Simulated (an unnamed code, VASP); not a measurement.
**MgS (Niningerite): VASP beside the unnamed code**

Aim: how closely do two programs agree when they are given the same cell, functional and k mesh? The cell is taken from a series of runs on this material, whose earlier steps may have relaxed, scaled, displaced or heated it; both programs get it as it stands.

Calculated with the unnamed code; plane waves, with VASP 6.6.1 beside it; RPBE.

### 1. The starting structure

The structure is cubic, space group Fm-3m (No. 225). Conventional cell: a = 5.203 Å, b = 5.203 Å, c = 5.203 Å, α = 90.00°, β = 90.00°, γ = 90.00°. Mg has 6 S at 2.60 Å nearest. S has 6 Mg at 2.60 Å nearest. Farther neighbours and most contacts between anions are not listed.

### 2. VASP: relaxation of cell and atoms, RPBE

The relaxed volume is the usual yardstick between codes: in a stiff, nearly cubic crystal its relative difference is about their pressure difference at one cell divided by the bulk modulus.

Lines of VASP's logs that name or quote its potential files are left out.

INCAR reads:

```
SYSTEM = MgS
ALGO = Normal
EDIFF = 1E-6
EDIFFG = -0.005
ENCUT = 600
GGA = RP
IBRION = 2
ISIF = 3
ISMEAR = 0
LASPH = .TRUE.
LCHARG = .FALSE.
LREAL = .FALSE.
LWAVE = .FALSE.
NELM = 80
NSW = 100
PREC = Accurate
SIGMA = 0.02
```

POSCAR reads:

```
MgS
1.0
    0.0000000000      2.6016500000      2.6016500000
    2.6016500000      0.0000000000      2.6016500000
    2.6016500000      2.6016500000      0.0000000000
Mg S
1 1
Direct
    0.0000000000      0.0000000000      0.0000000000
    0.5000000000      0.5000000000      0.5000000000
```

KPOINTS reads:

```
k-points
0
G
  8 8 8
  0 0 0
```

Potentials, in the order of the species: Mg and S (PBE family, release 64).

Run with:

```bash
> mpirun -np 1 vasp_std > vasp.out
```

Numbers of over 12 decimals in the logs are rounded to 6 here.

Log:

```text
[banner, memory and clock lines left out]
POSCAR found type information on POSCAR MgS
 POSCAR found :  2 types and       2 ions
|                                                                             |
|                                                                             |
|     You enforced a specific xc type in the INCAR file but a different       |
|     [... a line on the potential file left out ...]
|     I HOPE YOU KNOW WHAT YOU ARE DOING!                                     |
|                                                                             |

 LDA part: xc-table for (Slater+PW92), standard interpolation
 POSCAR, INCAR and KPOINTS ok, starting setup
 FFT: planning ... GRIDC
 FFT: planning ... GRID_SOFT
 FFT: planning ... GRID
 WAVECAR not read
 entering main loop
N       E                     dE             d eps       ncg     rms          rms(c)
DAV:   1     0.280632665353E+02    0.28063E+02   -0.42776E+03   472   0.936E+02
DAV:   2    -0.728611238036E+01   -0.35349E+02   -0.33357E+02   656   0.112E+02
DAV:   3    -0.834628279082E+01   -0.10602E+01   -0.10602E+01   568   0.274E+01
DAV:   4    -0.835112546178E+01   -0.48427E-02   -0.48427E-02   736   0.214E+00
DAV:   5    -0.835112977687E+01   -0.43151E-05   -0.43151E-05   584   0.610E-02    0.511E+00
DAV:   6    -0.799833933582E+01    0.35279E+00   -0.88342E-01   504   0.475E+00    0.407E+00
DAV:   7    -0.796065833380E+01    0.37681E-01   -0.25884E-01   600   0.282E+00    0.259E+00
DAV:   8    -0.796325021110E+01   -0.25919E-02   -0.18417E-02   568   0.119E+00    0.961E-01
DAV:   9    -0.796308741763E+01    0.16279E-03   -0.54072E-04   536   0.197E-01    0.300E-01
DAV:  10    -0.796318587292E+01   -0.98455E-04   -0.25673E-04   672   0.121E-01    0.757E-02
DAV:  11    -0.796317660932E+01    0.92636E-05   -0.43528E-05   536   0.340E-02    0.157E-02
DAV:  12    -0.796317676381E+01   -0.15448E-06   -0.18288E-06   536   0.108E-02
   1 F= -.79631768E+01 E0= -.79631768E+01  d E =-.796318E+01
       N       E                     dE             d eps       ncg     rms          rms(c)
DAV:   1    -0.803723674975E+01   -0.74060E-01   -0.12848E+00   504   0.724E+00    0.199E+00
DAV:   2    -0.798180248290E+01    0.55434E-01   -0.15945E-01   488   0.214E+00    0.693E-01
DAV:   3    -0.797556029643E+01    0.62422E-02   -0.35858E-02   520   0.103E+00    0.448E-01
DAV:   4    -0.797549680617E+01    0.63490E-04   -0.26370E-04   536   0.143E-01    0.397E-01
DAV:   5    -0.797533257859E+01    0.16423E-03   -0.16707E-04   480   0.117E-01    0.602E-02
DAV:   6    -0.797533504091E+01   -0.24623E-05   -0.21899E-06   560   0.153E-02    0.291E-02
DAV:   7    -0.797533565365E+01   -0.61274E-06   -0.12048E-07   288   0.328E-03
   2 F= -.79753357E+01 E0= -.79753357E+01  d E =-.121589E-01
       N       E                     dE             d eps       ncg     rms          rms(c)
DAV:   1    -0.797765175443E+01   -0.23167E-02   -0.38000E-02   520   0.127E+00    0.362E-01
DAV:   2    -0.797601204650E+01    0.16397E-02   -0.46261E-03   472   0.363E-01    0.120E-01
DAV:   3    -0.797583119792E+01    0.18085E-03   -0.10515E-03   520   0.178E-01    0.892E-02
DAV:   4    -0.797583148164E+01   -0.28371E-06   -0.75699E-06   552   0.242E-02
   3 F= -.79758315E+01 E0= -.79758315E+01  d E =-.126547E-01
[... lines that VASP prints between these steps are left out, but for these:]
 reached required accuracy - stopping structural energy minimisation
```

From OUTCAR (step 2):

```text
 ion  position               nearest neighbor table
   1  0.000  0.000  0.000-   2 2.60   2 2.60   2 2.60   2 2.60   2 2.60   2 2.60
   2  0.500  0.500  0.500-   1 2.60   1 2.60   1 2.60   1 2.60   1 2.60   1 2.60

----------------------------------------------------------------------------------------

  volume of cell :      35.2190

  direct lattice vectors                    reciprocal lattice vectors
     0.000000000  2.601650000  2.601650000    -0.192185728  0.192185728  0.192185728
     2.601650000  0.000000000  2.601650000     0.192185728 -0.192185728  0.192185728
     2.601650000  2.601650000  0.000000000     0.192185728  0.192185728 -0.192185728

 Following reciprocal coordinates:
            Coordinates               Weight
  0.000000  0.000000  0.000000      1.000000
  0.125000  0.000000  0.000000      8.000000
  0.250000  0.000000  0.000000      8.000000
  0.375000  0.000000  0.000000      8.000000
  0.500000  0.000000  0.000000      4.000000
  0.125000  0.125000  0.000000      6.000000
  0.250000  0.125000  0.000000     24.000000
  0.375000  0.125000  0.000000     24.000000
  0.500000  0.125000  0.000000     24.000000
 -0.375000  0.125000  0.000000     24.000000
 -0.250000  0.125000  0.000000     24.000000
 -0.125000  0.125000  0.000000     12.000000
  0.250000  0.250000  0.000000      6.000000
  0.375000  0.250000  0.000000     24.000000
  0.500000  0.250000  0.000000     24.000000
 -0.375000  0.250000  0.000000     24.000000
 -0.250000  0.250000  0.000000     12.000000
  0.375000  0.375000  0.000000      6.000000
  0.500000  0.375000  0.000000     24.000000
 -0.375000  0.375000  0.000000     12.000000
  0.500000  0.500000  0.000000      3.000000
  0.375000  0.250000  0.125000     24.000000
  0.500000  0.250000  0.125000     48.000000
 -0.375000  0.250000  0.125000     24.000000
 [... further k-points ...]
   k-points           NKPTS =     29   k-points in BZ     NKDIM =     29   number of bands    NBANDS=      8
[...]
2       0.7993      2.00000
      3       3.1793      2.00000
      4       3.1793      2.00000
      5       8.3963      0.00000
      6      11.3129      0.00000
      7      11.3129      0.00000
      8      11.6567      0.00000

 k-point     4 :       0.3750    0.0000    0.0000
  band No.  band energies     occupation
      1      -7.9850      2.00000
      2      -0.5636      2.00000
      3       2.9992      2.00000
      4       2.9992      2.00000
      5       8.1884      0.00000
      6      10.6523      0.00000
      7      10.6523      0.00000
      8      12.9791      0.00000

 k-point     5 :       0.5000    0.0000    0.0000
  band No.  band energies     occupation
      1      -7.7621      2.00000
      2      -1.1045      2.00000
      3       2.9302      2.00000
      4       2.9302      2.00000
      5       8.0618      0.00000
      6      10.4091      0.00000
      7      10.4091      0.00000
      8      13.3400      0.00000

 k-point     6 :       0.1250    0.1250    0.0000
  band No.  band energies     occupation
      1      -8.7733      2.00000
      2       2.5059      2.00000
      3       3.1740      2.00000
      4       3.1740      2.00000
      5       8.1604      0.00000
      6      10.5735      0.00000
      7      11.9897      0.00000
      8      12.1166      0.00000

 [... further k-points ...]

------------------------ aborting loop because EDIFF is reached ----------------------------------------

  FORCE on cell =-STRESS in cart. coord.  units (eV):
  Direction    XX          YY          ZZ          XY          YZ          ZX
  --------------------------------------------------------------------------------------
  augment   -16.98540   -16.98540   -16.98540    -0.00001    -0.00001    -0.00001
  -------------------------------------------------------------------------------------
  Total        0.0012848      0.0012848      0.0012848     -0.0000000     -0.0000000      0.0000000
  in kB        0.0562098      0.0562098      0.0562098     -0.0000000     -0.0000000      0.0000000
  external PRESSURE =       0.0562098 kB  Pullay stress =       0.0000000 kB

 VOLUME and BASIS-vectors are now :
 -----------------------------------------------------------------------------
  energy-cutoff  :      600.00
  volume of cell :       36.62
      direct lattice vectors                 reciprocal lattice vectors
     0.000000000  2.635764426  2.635764426    -0.189698288  0.189698288  0.189698288
     2.635764426  0.000000000  2.635764426     0.189698288 -0.189698288  0.189698288
     2.635764426  2.635764426  0.000000000     0.189698288  0.189698288 -0.189698288

 POSITION                                       TOTAL-FORCE (eV/Angst)
 -----------------------------------------------------------------------------------
      0.00000      0.00000      0.00000        -0.000000     -0.000000      0.000000
      2.63576      2.63576      2.63576         0.000000      0.000000     -0.000000
 -----------------------------------------------------------------------------------
    total drift:                               -0.000000     -0.000000      0.000000

  FREE ENERGIE OF THE ION-ELECTRON SYSTEM (eV)
  ---------------------------------------------------
  free  energy   TOTEN  =        -7.9758314816 eV

  energy  without entropy=       -7.9758314816  energy(sigma->0) =       -7.97583148

 reached required accuracy - stopping structural energy minimisation

[... 18 further parts left out ...]
```

CONTCAR:

```
MgS
   1.00000000000000
     0.0000000000000000    2.6357644263835280    2.6357644263835280
     2.6357644263835280    0.0000000000000000    2.6357644263835280
     2.6357644263835280    2.6357644263835280    0.0000000000000000
  Mg              S
     1     1
Direct
     0.0000000000000000    0.0000000000000000    0.0000000000000000
     0.5000000000000000    0.5000000000000000    0.5000000000000000
```

### 3. The unnamed code: relaxation of cell and atoms, RPBE

The unnamed code runs on its default PAW (the set named soft_2) files.

The same cell, functional, mesh and smearing now go to the unnamed code, which takes its cutoff from its data sets.

input.yaml reads:

```yaml
crystal:
  lattice:
    - [0.0, 2.60165, 2.60165]
    - [2.60165, 0.0, 2.60165]
    - [2.60165, 2.60165, 0.0]
  atoms:
    - { symbol: Mg, position: [0.0, 0.0, 0.0] }
    - { symbol: S, position: [0.5, 0.5, 0.5] }
kpoints:
  mp_grid: { grid: [8, 8, 8] }
hamiltonian:
  xc: rpbe
scf:
  occupations: { method: gaussian, width: 0.02 }
output:
  forces: true
  stress: true
  eigenvalues: true
  write_density: true
  write_potential: true
  elf: true
  volumetric_format: npy
relax:
  adjacent_minimum: "off"
  f_tol: 0.005
  max_steps: 80
  cell: { stress_tol: 0.05 }
```

Run with:

```bash
> dft run input.yaml --threads 4 --pin off --max-ram 7168MiB --backend cpu --events-out ev --progress --plain --runs-dir out
```

Log:

```text
Engine: dft, x86_64-unknown-linux-gnu
Pseudopotentials: kind: paw
Pseudopotential: Mg, paw, valence charge 10, recommended cutoff 420 eV (normal), Mg.paw
Pseudopotential: S, paw, valence charge 6, recommended cutoff 420 eV (normal), S.paw
Functional definition: RPBE
  parameter kappa = 0.804
  parameter beta = 0.066725
  exchange = rpbe_x(kappa = kappa, mu = beta*pi^2/3)
  correlation = pbe_c(beta = beta)
Crystal: 2 atoms, lattice volume = 35.219 Å³
Basis set: ecut = 420 eV, 701 PW (Γ), exchange–correlation on 50×50×50 points (8 copies of the dense FFT grid, shifted against one another)
Bands: 12, of which v1, the nominal top of the filled ones, is band 8 counted from 1 (7 counted from 0)
Symmetry: 48 space group operations
Space group: Fm-3m (ITA 225), of the structure as read, at distance tolerance 3.3e-5 Å
k-points: 29 of 512
Non-local potential: Mg, projectors of the file, l = 0: 3, l = 1: 2, l = 2: 1
Non-local potential: S, projectors of the file, l = 0: 2, l = 1: 2, l = 2: 2
PAW form: soft (Blöchl's): semilocal exchange-correlation on the pseudo side does not see the compensation charge
PAW frozen core: Mg, regenerated for the run's functional, and the local potential with it (the file was generated under x = pbe(κ = 0.804, μ = 0.219515), c = pbe(β = 0.066725))
PAW frozen core: S, regenerated for the run's functional, and the local potential with it (the file was generated under x = pbe(κ = 0.804, μ = 0.219515), c = pbe(β = 0.066725))
PAW one-centre angular grid: Mg, 110 points (default); XC on 64 Gauss nodes
PAW one-centre angular grid: S, 110 points (default); XC on 64 Gauss nodes
Initial density: superposition of atomic densities (neutral atoms: chi_scale 0, normalization atom), corrected by the library's trained network
Initial wavefunctions: pseudopotential atomic-orbital guess
Functional: x = rpbe, c = pbe(β = 0.066725)
SCF iter   1: F=—  HF=-2834.962949 eV  |F-HF|=—  |Δ(HF+E_count)|=         —  Δρ=2.74e-3  dr2=1.60e-3  ethr=1.77e-3  ⟨swp⟩=7.4  Hψ=2176  notcnv=0
preconditioner: auto → none  [insulator: Δε(μ)=2.953 eV  Ē_g=11.840 eV  σ=0.020 eV  W_gap=1.00  n_scr=8 (ndim 8)  ℏωp=17.7 eV  f_vac=0.000  D(μ)=0.00/eV (n_scr^D=0)  ε∞_Penn≈3.2]
SCF iter   2: F=—  HF=-2834.962396 eV  |F-HF|=—  |Δ(HF+E_count)|=   5.53e-4  Δρ=1.08e-3  dr2=2.11e-4  ethr=1.00e-5  ⟨swp⟩=2.6  Hψ=865  notcnv=0
SCF iter   3: F=—  HF=-2834.962455 eV  |F-HF|=—  |Δ(HF+E_count)|=   5.94e-5  Δρ=2.87e-4  dr2=3.31e-5  ethr=1.32e-6  ⟨swp⟩=2.6  Hψ=569  notcnv=0
SCF iter   4: F=—  HF=-2834.962480 eV  |F-HF|=—  |Δ(HF+E_count)|=   2.41e-5  Δρ=6.91e-5  dr2=1.29e-6  ethr=2.07e-7  ⟨swp⟩=2.3  Hψ=441  notcnv=0
iter 5 did not close the SCF: its close was put off for the readings that it lacked (scf_convergence_deferred on its scf_iter line)
SCF iter   5: F=-2834.962481 eV  HF=-2834.962481 eV  |F-HF|=6.80e-10  |Δ(HF+E_count)|=   1.24e-6  Δρ=6.01e-6  dr2=9.48e-9  ethr=8.07e-9  ⟨swp⟩=2.5  Hψ=513  notcnv=0
SCF iter   6: F=-2834.962481 eV  HF=-2834.962481 eV  |F-HF|=5.90e-10  |Δ(HF+E_count)|=   6.04e-9  Δρ=1.29e-6  dr2=9.30e-10  ethr=5.92e-11  ⟨swp⟩=5.0  Hψ=1742  notcnv=0
SCF 1 converged in 6 iterations: F = -2834.962481 eV  dr2 = 9.30e-10
  greatest PAW one-centre occupation: 1.000 electrons in one spin orbital (limit 2), on the Mg atom at site 0 (counted from 0), in its partial waves of l = 0
relax step   1: F+E_penalty+E_count = -2834.96248082 eV  Δ(F+E_penalty+E_count) = +0.000e0 eV  max|allowed force component| = 2.687e-30 eV/Å  Δτ_max = 0.0000 Å  P = +3.352 GPa  Ω = 35.219 Å³  (6 SCF iters, dr2 threshold 1.00e-7 eV, accepted)
[...]
relax step   2: F+E_penalty+E_count = -2834.97801481 eV  Δ(F+E_penalty+E_count) = -1.553e-2 eV  max|allowed force component| = 1.376e-30 eV/Å  Δτ_max = 0.0000 Å  P = +0.527 GPa  Ω = 36.536 Å³  energy of the carried Pulay correction = -5.478e-5 eV  (4 SCF iters, dr2 threshold 2.00e-7 eV, accepted)
[...]
relax step   3: F+E_penalty+E_count = -2834.97845158 eV  Δ(F+E_penalty+E_count) = -4.368e-4 eV  max|allowed force component| = 1.167e-30 eV/Å  Δτ_max = 0.0000 Å  P = +0.035 GPa  Ω = 36.792 Å³  energy of the carried Pulay correction = -6.521e-5 eV  (3 SCF iters, dr2 threshold 2.00e-7 eV, accepted)
[...]
relax step   4: F+E_penalty+E_count = -2834.97850836 eV  Δ(F+E_penalty+E_count) = -5.679e-5 eV  max|allowed force component| = 1.713e-30 eV/Å  Δτ_max = 0.0000 Å  P = +0.033 GPa  Ω = 36.792 Å³  stress off target by 3.31e-2 GPa  SCF on the basis re-selected at this cell (its energy is not comparable with the rows above)  (6 SCF iters)
basis re-selected at this cell: Δ(F+E_penalty+E_count) = -5.679e-5 eV, ΔP = -0.002 GPa vs the last step (what re-selecting the basis moved, of the pressure what is left beyond the Pulay correction that the steps carried, after the strain that the cell walked since its last selection, with what the two solves' SCF thresholds leave and, on support functions, any second-order correction that the steps lacked; it is no m [...]
SCF converged after 6 iterations
Free energy (F): -2834.978508 eV
Harris-Foulkes:  -2834.978508 eV  (|F-HF|=9.09e-13)
Internal energy: -2834.978508 eV  (E = F + TS)
E sigma→0 (E₀):  -2834.978508 eV
Fermi energy:    7.416292 eV
--- Per-component energies (eV) ---
  E_band       = -338.217718
  E_kinetic    = 184.077272
  E_local      = -1687.339565  (includes V_loc(G=0)·N_el)
  E_nonlocal   = 122.877255
  E_hartree    = 600.628455
  E_xc         = -127.547326
  E_vxc        = -126.296814  (∫ρ·V_xc dr)
  E_paw        = -898.963448  (= ΣΔE_a)
  E_vpaw       = -32.792749  (= ΣTr[D̂ρ^β])
  E_aug_tail   = -0.000003  (compensation charges beyond the density's cutoff)
  E_ewald      = -1028.649037
  E_core_change = -0.062110  (= ΣΔE_core)
  E_smearing   = -0.000000  (= −TS)
  E_closure    = 0.000000  (closes the sum)
  Σ components = -2834.978508   (vs F -2834.978508, Δ=0.00e0)
--- Forces (eV/Å), atoms counted from 1 ---
  atom   1  Mg    -0.00000000     0.00000000    -0.00000000
  atom   2  S      0.00000000    -0.00000000    -0.00000000
  max |Σ_I F_I| component: 2.88e-30 eV/Å
--- Stress (GPa, compression-positive) ---
        0.033086      -0.000000       0.000000
       -0.000000       0.033086      -0.000000
        0.000000      -0.000000       0.033086
  P = ⅓ Tr σ = 0.0331 GPa (0.331 kbar)
--- Band table (eV; the first three rows and the last of 29) ---
  k-point 0: bands = [... 4 lower, -6.4205, 5.9906, 5.9906, 5.9906, 9.5445, 13.9887, 13.9887, 13.9887]
  k-point 1: bands = [... 4 lower, -6.2800, 4.9945, 5.8987, 5.8987, 10.3419, 13.6554, 14.2163, 14.2163]
  k-point 2: bands = [... 4 lower, -5.9025, 3.3299, 5.6970, 5.6970, 10.9050, 13.8174, 13.8174, 14.1481]
  k-point 28: bands = [... 4 lower, -4.8565, 2.9775, 2.9775, 3.7918, 11.1946, 13.9198, 13.9198, 14.0010]
--- Relaxed structure (3 steps of the walk, 3 accepted, 1 SCFs on fresh bases) ---
  F+E_penalty+E_count = -2834.97850836 eV   max|allowed force component| = 1.713e-30 eV/Å   (the final SCF, on the basis selected at the relaxed cell)
  cell:  # Å, volume = 36.7919 Å³
    - [0, 2.639818, 2.639818]
    - [2.639818, 0, 2.639818]
    - [2.639818, 2.639818, 0]
  atoms:
    - { symbol: Mg, position: [0, 0, 0] }
    - { symbol: S, position: [0.5, 0.5, 0.5] }
```

Wall time 2 s (4 threads of Intel Xeon at 2.70GHz, shared host); peak memory 0.33 GiB.

Reading the cycles: dr2 is the Hartree energy of the density residual (eV), the measure of convergence; HF is the Harris–Foulkes estimate of the energy, which meets the free energy F at convergence.

### 4. Side by side

Known differences besides the potentials themselves: the data sets hold 16 valence electrons in the unnamed code (on its default PAW (the set named soft_2) files) and 8 in VASP; the cutoff is 420 eV in the unnamed code and 600 eV in VASP; the unnamed code makes its cores anew for this functional, VASP keeps those of its PBE data sets; the unnamed code adds a Pulay correction to the stress that steers its cell, VASP none. Total energies have different zeros and are not compared.

Compared:

```tsv
quantity	unnamed code	VASP	difference
volume (Å³)	36.79	36.62	+0.46 %
edge a after relaxation, in the typed setting (Å)	3.733	3.728	+0.16 %
```

### 5. Summary of results

```json
{"difference in volume (relaxation of cell and atoms, RPBE)": "0.46 %"}
```

**Reading.** The difference in volume is 0.46 % (relaxation of cell and atoms, RPBE), within the 1.2 % picked in this series as the mark of a large difference, as far as the stopping tolerances let one tell. The data sets hold unlike numbers of valence electrons (16 in the unnamed code and 8 in VASP), so part of the differences may come from the potentials. How closely two codes agree says nothing of how well the functional describes the real material.

[Lines on the potential files, build, host, timing and source positions are cut from VASP's logs without a mark.]

[Logs are printed without paths, hosts, clocks, repeated set-up lines and the standing remarks that a program may print on its own settings, such as how far it seeks lower states.]

[Hosts, paths, dates, database ids (printed as entryN), source tags and the programs' standing remarks are cut or masked in the printed files.]

[VASP runs that did not converge can be left out without a line of their own.]
